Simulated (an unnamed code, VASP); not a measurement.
# Cross-check of LuPO4 (I4_1/amd) between VASP and the unnamed code

One calculation is typed for both programs; each brings its own data sets. How far apart do they land? The cell is taken from a series of runs on this material, whose earlier steps may have relaxed, scaled, displaced or heated it; both programs get it as it stands.

Program: the unnamed code. Level of theory: plane waves, with VASP 6.6.1 beside it; PBEsol. Results are calculated unless marked as measured.

### Step 1. Starting point

It takes space group I4_1/amd (No. 141, tetragonal). The conventional cell has a = 6.734 Å, b = 6.734 Å, c = 5.914 Å, α = 90.00°, β = 90.00°, γ = 90.00°. Lu has 8 O at 2.23 to 2.32 Å nearest. Nearest to P lie 4 O at 1.54 Å. Nearest to O lie 1 P at 1.54 Å and 2 Lu at 2.23 to 2.32 Å. Farther neighbours and most contacts between anions are not listed.

### Step 2. VASP: relaxation of cell and atoms, PBEsol

The relaxed volume is the usual yardstick between codes: in a stiff, nearly cubic crystal its relative difference is about their pressure difference at one cell divided by the bulk modulus.

Lines of VASP's logs that name or quote its potential files are left out.

Contents of INCAR:

```
SYSTEM = LuPO4
PREC = Accurate
ENCUT = 600
EDIFF = 1E-07
NELM = 120
ISMEAR = -1
SIGMA = 0.01
LREAL = .FALSE.
ALGO = Normal
GGA = PS
NBANDS = 50
LORBIT = 11
LWAVE = .FALSE.
LCHARG = .FALSE.
ISIF = 3
IBRION = 2
NSW = 80
EDIFFG = -0.005
LASPH = .TRUE.
GGA_COMPAT = .FALSE.
NELMIN = 4
EFERMI = MIDGAP
KPAR = 2
```

Contents of POSCAR:

```
LuPO4
1.0
   -3.3671130000      3.3671130000      2.9568800000
    3.3671130000     -3.3671130000      2.9568800000
    3.3671130000      3.3671130000     -2.9568800000
Lu P O
2 2 8
Direct
    0.0000000000      0.0000000000      0.0000000000
    0.7500000000      0.2500000000      0.5000000000
    0.2500000000      0.7500000000      0.5000000000
    0.5000000000      0.5000000000      0.0000000000
    0.5144073790      0.3369140784      0.1774933006
    0.0869140784      0.4094207777      0.3225066994
    0.0869140784      0.7644073790      0.6774933006
    0.1594207777      0.3369140784      0.8225066994
    0.6630859216      0.8405792223      0.1774933006
    0.2355926210      0.9130859216      0.3225066994
    0.5905792223      0.9130859216      0.6774933006
    0.6630859216      0.4855926210      0.8225066994
```

Contents of KPOINTS:

```
Automatic mesh
0
Gamma
6 6 6
0 0 0
```

PAW data sets: Lu_3, P and O (PBE family, release 64).

Started as:

```console
> mpirun -np 2 vasp_std
```

Numbers of over 12 decimals in the logs are rounded to 6 here.

What it wrote:

```text
[banner, memory and clock lines left out]
running    2 mpi-ranks, on    1 nodes
 distrk:  each k-point on    1 cores,    2 groups
 distr:  one band on    1 cores,    1 groups

 POSCAR found type information on POSCAR LuP O
 POSCAR found :  3 types and      12 ions
|                                                                             |
|               ----> ADVICE to this user running VASP <----                  |
|                                                                             |
|     You enforced a specific xc type in the INCAR file but a different       |
|     [... a line on the potential file left out ...]
|     I HOPE YOU KNOW WHAT YOU ARE DOING!                                     |
|                                                                             |

 LDA part: xc-table for (Slater+PW92), standard interpolation
 POSCAR, INCAR and KPOINTS ok, starting setup
 FFT: planning ... GRIDC
 FFT: planning ... GRID_SOFT
 FFT: planning ... GRID
 WAVECAR not read
 entering main loop
       N       E                     dE             d eps       ncg     rms          rms(c)
DAV:   1     0.675918459815E+03    0.67592E+03   -0.40548E+04  5634   0.195E+03
DAV:   2    -0.433729988899E+02   -0.71929E+03   -0.68602E+03  5922   0.720E+02
DAV:   3    -0.109747770468E+03   -0.66375E+02   -0.65561E+02  5974   0.242E+02
DAV:   4    -0.111108125322E+03   -0.13604E+01   -0.13510E+01  5434   0.365E+01
DAV:   5    -0.111141984299E+03   -0.33859E-01   -0.33775E-01  5734   0.329E+00    0.497E+01
DAV:   6    -0.100653413156E+03    0.10489E+02   -0.46469E+01  5112   0.368E+01    0.346E+01
DAV:   7    -0.100730011534E+03   -0.76598E-01   -0.23093E+00  5480   0.887E+00    0.162E+01
DAV:   8    -0.100705836440E+03    0.24175E-01   -0.16074E-01  5208   0.289E+00    0.316E+00
DAV:   9    -0.100707340497E+03   -0.15041E-02   -0.23259E-02  5568   0.110E+00    0.903E-01
DAV:  10    -0.100708064520E+03   -0.72402E-03   -0.20728E-03  5696   0.368E-01    0.225E-01
DAV:  11    -0.100708053921E+03    0.10599E-04   -0.77910E-04  5264   0.157E-01    0.871E-02
DAV:  12    -0.100708069942E+03   -0.16021E-04   -0.79486E-05  4952   0.562E-02    0.444E-02
DAV:  13    -0.100708069699E+03    0.24237E-06   -0.45702E-06  5088   0.151E-02    0.650E-03
DAV:  14    -0.100708069782E+03   -0.82749E-07   -0.58248E-07  4200   0.420E-03
   1 F= -.10070807E+03 E0= -.10070807E+03  d E =-.100708E+03
[... from here on, the cycles between the ionic steps are left out ...]
   2 F= -.10060591E+03 E0= -.10060591E+03  d E =0.102158E+00
   3 F= -.10073172E+03 E0= -.10073172E+03  d E =-.236518E-01
   4 F= -.10073478E+03 E0= -.10073478E+03  d E =-.305715E-02
   5 F= -.10073490E+03 E0= -.10073490E+03  d E =-.317840E-02
   6 F= -.10073515E+03 E0= -.10073515E+03  d E =-.250423E-03
   7 F= -.10073523E+03 E0= -.10073523E+03  d E =-.330428E-03
   8 F= -.10073524E+03 E0= -.10073524E+03  d E =-.341012E-03
   9 F= -.10073515E+03 E0= -.10073515E+03  d E =0.945319E-04
 trial-energy change:    0.000095  1 .order    0.000058   -0.000232    0.000347
 step:   0.3147(harm=  0.3967)  dis= 0.00029  next Energy=  -100.735277 (dE=-0.357E-04)
 bond charge predicted
       N       E                     dE             d eps       ncg     rms          rms(c)
DAV:   1    -0.100735458554E+03   -0.31203E-03   -0.26611E-02  4732   0.111E+00    0.154E-01
DAV:   2    -0.100735322161E+03    0.13639E-03   -0.94570E-04  4816   0.190E-01    0.550E-02
DAV:   3    -0.100735282041E+03    0.40119E-04   -0.14070E-04  5400   0.848E-02    0.182E-02
DAV:   4    -0.100735275617E+03    0.64240E-05   -0.20647E-05  5718   0.436E-02    0.129E-02
DAV:   5    -0.100735274890E+03    0.72728E-06   -0.38822E-06  5270   0.176E-02    0.555E-03
DAV:   6    -0.100735275292E+03   -0.40186E-06   -0.38535E-07  3068   0.380E-03    0.112E-03
DAV:   7    -0.100735275340E+03   -0.47700E-07   -0.40104E-08  2370   0.491E-03
  10 F= -.10073528E+03 E0= -.10073528E+03  d E =-.343673E-04
 curvature:  -0.28 expect dE=-0.341E-05 dE for cont linesearch -0.323E-06
 trial: gam=-0.00680 g(F)=  0.162E-07 g(S)=  0.120E-04 ort = 0.197E-04 (trialstep = 0.855E+00)
 search vector abs. value=  0.118E-04
 reached required accuracy - stopping structural energy minimisation
```

Hardware: 2 MPI ranks of Intel Xeon 6975P-C (Granite Rapids), shared host.

Parts of OUTCAR (step 2):

```text
ion  position               nearest neighbor table
   1  0.000  0.000  0.000-   6 2.23  11 2.23  10 2.23   7 2.23   8 2.32   9 2.32   5 2.32  12 2.32
                             4 2.96   4 2.96   2 3.68   2 3.68   2 3.68   2 3.68
   2  0.750  0.250  0.500-   8 2.23   9 2.23   5 2.23  12 2.23  11 2.32   6 2.32   7 2.32  10 2.32
                             3 2.96   3 2.96   1 3.68   1 3.68   1 3.68   1 3.68
   3  0.250  0.750  0.500-   7 1.54  10 1.54   6 1.54  11 1.54   2 2.96   2 2.96
   4  0.500  0.500  0.000-   5 1.54  12 1.54   9 1.54   8 1.54   1 2.96   1 2.96
   5  0.514  0.337  0.177-   4 1.54   2 2.23   1 2.32
   6  0.087  0.409  0.323-   3 1.54   1 2.23   2 2.32
   7  0.087  0.764  0.677-   3 1.54   1 2.23   2 2.32
   8  0.159  0.337  0.823-   4 1.54   2 2.23   1 2.32
   9  0.663  0.841  0.177-   4 1.54   2 2.23   1 2.32
  10  0.236  0.913  0.323-   3 1.54   1 2.23   2 2.32
  11  0.591  0.913  0.677-   3 1.54   1 2.23   2 2.32
  12  0.663  0.486  0.823-   4 1.54   2 2.23   1 2.32

  LATTYP: Found a body centered tetragonal cell.
 ALAT       =     6.7342260000
 C/A-ratio  =     0.8781647661

 Subroutine GETGRP returns: Found 16 space group operations
 (whereof  8 operations were pure point group operations)

The static configuration has the point symmetry D_2d.
 The point group associated with its full space group is D_4h.

 Found     30 irreducible k-points:

   k-points           NKPTS =     30   k-points in BZ     NKDIM =     30   number of bands    NBANDS=     50

   dimension x,y,z NGX =    48 NGY =   48 NGZ =   48
   dimension x,y,z NGXF=    96 NGYF=   96 NGZF=   96

   ENCUT  =  600.0 eV  44.10 Ry    6.64 a.u.  11.19 11.19 11.19*2*pi/ulx,y,z

   NELECT =      76.0000    total number of electrons

 k-points in reciprocal lattice and weights: Automatic mesh
   0.00000000  0.00000000  0.00000000       0.005
   0.16666667  0.00000000  0.00000000       0.037
   0.33333333  0.00000000 -0.00000000       0.037
   0.50000000  0.00000000  0.00000000       0.019
   0.16666667  0.16666667  0.00000000       0.037
   0.33333333  0.16666667  0.00000000       0.074
   0.50000000  0.16666667 -0.00000000       0.074
  -0.33333333  0.16666667  0.00000000       0.074
  -0.16666667  0.16666667  0.00000000       0.019
[...]
-0.33333333 -0.33333333  0.33333333       0.009
   0.50000000  0.50000000  0.50000000       0.005

 average (electrostatic) potential at core
       1 -29.7034       2 -29.7034       3 -86.3043       4 -86.3043       5 -71.3123
       6 -71.3123       7 -71.3123       8 -71.3123       9 -71.3123      10 -71.3123
      11 -71.3123      12 -71.3123

 E-fermi :   5.3593

 k-point     1 :       0.0000    0.0000    0.0000
  band No.  band energies     occupation
    ...
     34       1.5187      2.00000
     35       1.7582      2.00000
     36       1.7582      2.00000
     37       1.7585      2.00000
     38       2.3065      2.00000
     39       8.4121      0.00000
     40       9.3824      0.00000
     41      10.0677      0.00000
     42      10.0677      0.00000
     43      10.2644      0.00000
    ...

 k-point     2 :       0.1667    0.0000    0.0000
  band No.  band energies     occupation
    ...
     34       1.2608      2.00000
     35       1.6941      2.00000
     36       1.9136      2.00000
     37       1.9531      2.00000
     38       2.2565      2.00000
     39       8.8196      0.00000
     40       9.2873      0.00000
     41       9.9993      0.00000
     42      10.0306      0.00000
     43      10.3474      0.00000
    ...

 k-point     3 :       0.3333    0.0000   -0.0000
  band No.  band energies     occupation
    ...
     34       1.0472      2.00000
     35       1.5220      2.00000
     36       1.7664      2.00000
     37       2.0784      2.00000
     38       2.1726      2.00000
     39       9.2934      0.00000
     40       9.5643      0.00000
     41       9.6714      0.00000
     42      10.1345      0.00000
     43      10.4482      0.00000
    ...

  Total        0.0101952      0.0101952     -0.0528103      0.0000000      0.0000000      0.0000000
  in kB        0.1218822      0.1218822     -0.6313417      0.0000000      0.0000000      0.0000000
  external PRESSURE =      -0.1291925 kB  Pullay stress =       0.0000000 kB

  energy-cutoff  :      600.00
  volume of cell :      134.02
      direct lattice vectors                 reciprocal lattice vectors
    -3.369157002  3.369157002  2.951631359     0.000000000  0.148405076  0.169397848
     3.369157002 -3.369157002  2.951631359     0.148405076  0.000000000  0.169397848
     3.369157002  3.369157002 -2.951631359     0.148405076  0.148405076  0.000000000

 POSITION                                       TOTAL-FORCE (eV/Angst)
 -----------------------------------------------------------------------------------
     -0.00000      0.00000      0.00000        -0.000000      0.000000     -0.000000
      0.00000      3.36916      1.47582        -0.000000      0.000000     -0.000000
      3.36916      0.00000      1.47582        -0.000000      0.000000     -0.000000
      0.00000      0.00000      2.95163        -0.000000      0.000000     -0.000000
      0.00000      1.20145      1.97805         0.000000      0.000004     -0.000205
      2.16770      0.00000      0.50223        -0.000004      0.000000     -0.000205
      4.57061      0.00000      0.50223         0.000004      0.000000     -0.000205
      3.36916      2.16770     -0.97358         0.000000     -0.000004     -0.000205
      1.20145     -0.00000      3.92521         0.000004     -0.000000      0.000205
      3.36916     -1.20145      2.44940        -0.000000     -0.000004      0.000205
      3.36916      1.20145      2.44940        -0.000000      0.000004      0.000205
      2.16770      3.36916      0.97358        -0.000004     -0.000000      0.000205
 -----------------------------------------------------------------------------------
    total drift:                               -0.000000     -0.000000      0.000000

  FREE ENERGIE OF THE ION-ELECTRON SYSTEM (eV)
  ---------------------------------------------------
  free  energy   TOTEN  =      -100.7352753397 eV

  energy  without entropy=     -100.7352753397  energy(sigma->0) =     -100.73527534

 reached required accuracy - stopping structural energy minimisation

 total charge
# of ion       s       p       d       tot
------------------------------------------
    1        0.347   6.802   1.098   8.248
    2        0.347   6.802   1.098   8.248
    3        0.910   1.510   0.000   2.420
    4        0.910   1.510   0.000   2.420
    5        1.554   3.615   0.000   5.169
    6        1.554   3.615   0.000   5.169
    7        1.554   3.615   0.000   5.169
    8        1.554   3.615   0.000   5.169
    9        1.554   3.615   0.000   5.169
   10        1.554   3.615   0.000   5.169
   11        1.554   3.615   0.000   5.169
   12        1.554   3.615   0.000   5.169
--------------------------------------------------
tot         14.947  45.542   2.196  62.685

[... 3 further parts left out ...]
```

CONTCAR:

```
LuPO4
   1.00000000000000
    -3.3691570016156387    3.3691570016156387    2.9516313587615732
     3.3691570016156387   -3.3691570016156387    2.9516313587615732
     3.3691570016156387    3.3691570016156387   -2.9516313587615732
  Lu              P               O
     2     2     8
Direct
     0.0000000000000000    0.0000000000000000    0.0000000000000000
     0.7500000000000000    0.2500000000000000    0.5000000000000000
     0.2500000000000000    0.7500000000000000    0.5000000000000000
     0.5000000000000000    0.5000000000000000    0.0000000000000000
     0.5133790872134502    0.3350772070315110    0.1783018801819392
     0.0850772070315110    0.4067753267495700    0.3216981198180608
     0.0850772070315110    0.7633790872134502    0.6783018801819392
     0.1567753267495700    0.3350772070315110    0.8216981198180608
     0.6649227929684891    0.8432246732504299    0.1783018801819392
     0.2366209127865498    0.9149227929684891    0.3216981198180608
     0.5932246732504299    0.9149227929684891    0.6783018801819392
     0.6649227929684891    0.4866209127865498    0.8216981198180608
```

The data set Lu_3 holds the 4f electrons frozen in the core, so no f bands or f moments appear.

(Continued in part 2 of 2.)

[Lines on the potential files, build, host, timing and source positions are cut from VASP's logs without a mark.]

[Logs are printed without paths, hosts, clocks, repeated set-up lines and the standing remarks that a program may print on its own settings, such as how far it seeks lower states.]

[Hosts, paths, dates, database ids (printed as entryN), source tags and the programs' standing remarks are cut or masked in the printed files.]

[VASP runs that did not converge can be left out without a line of their own.]
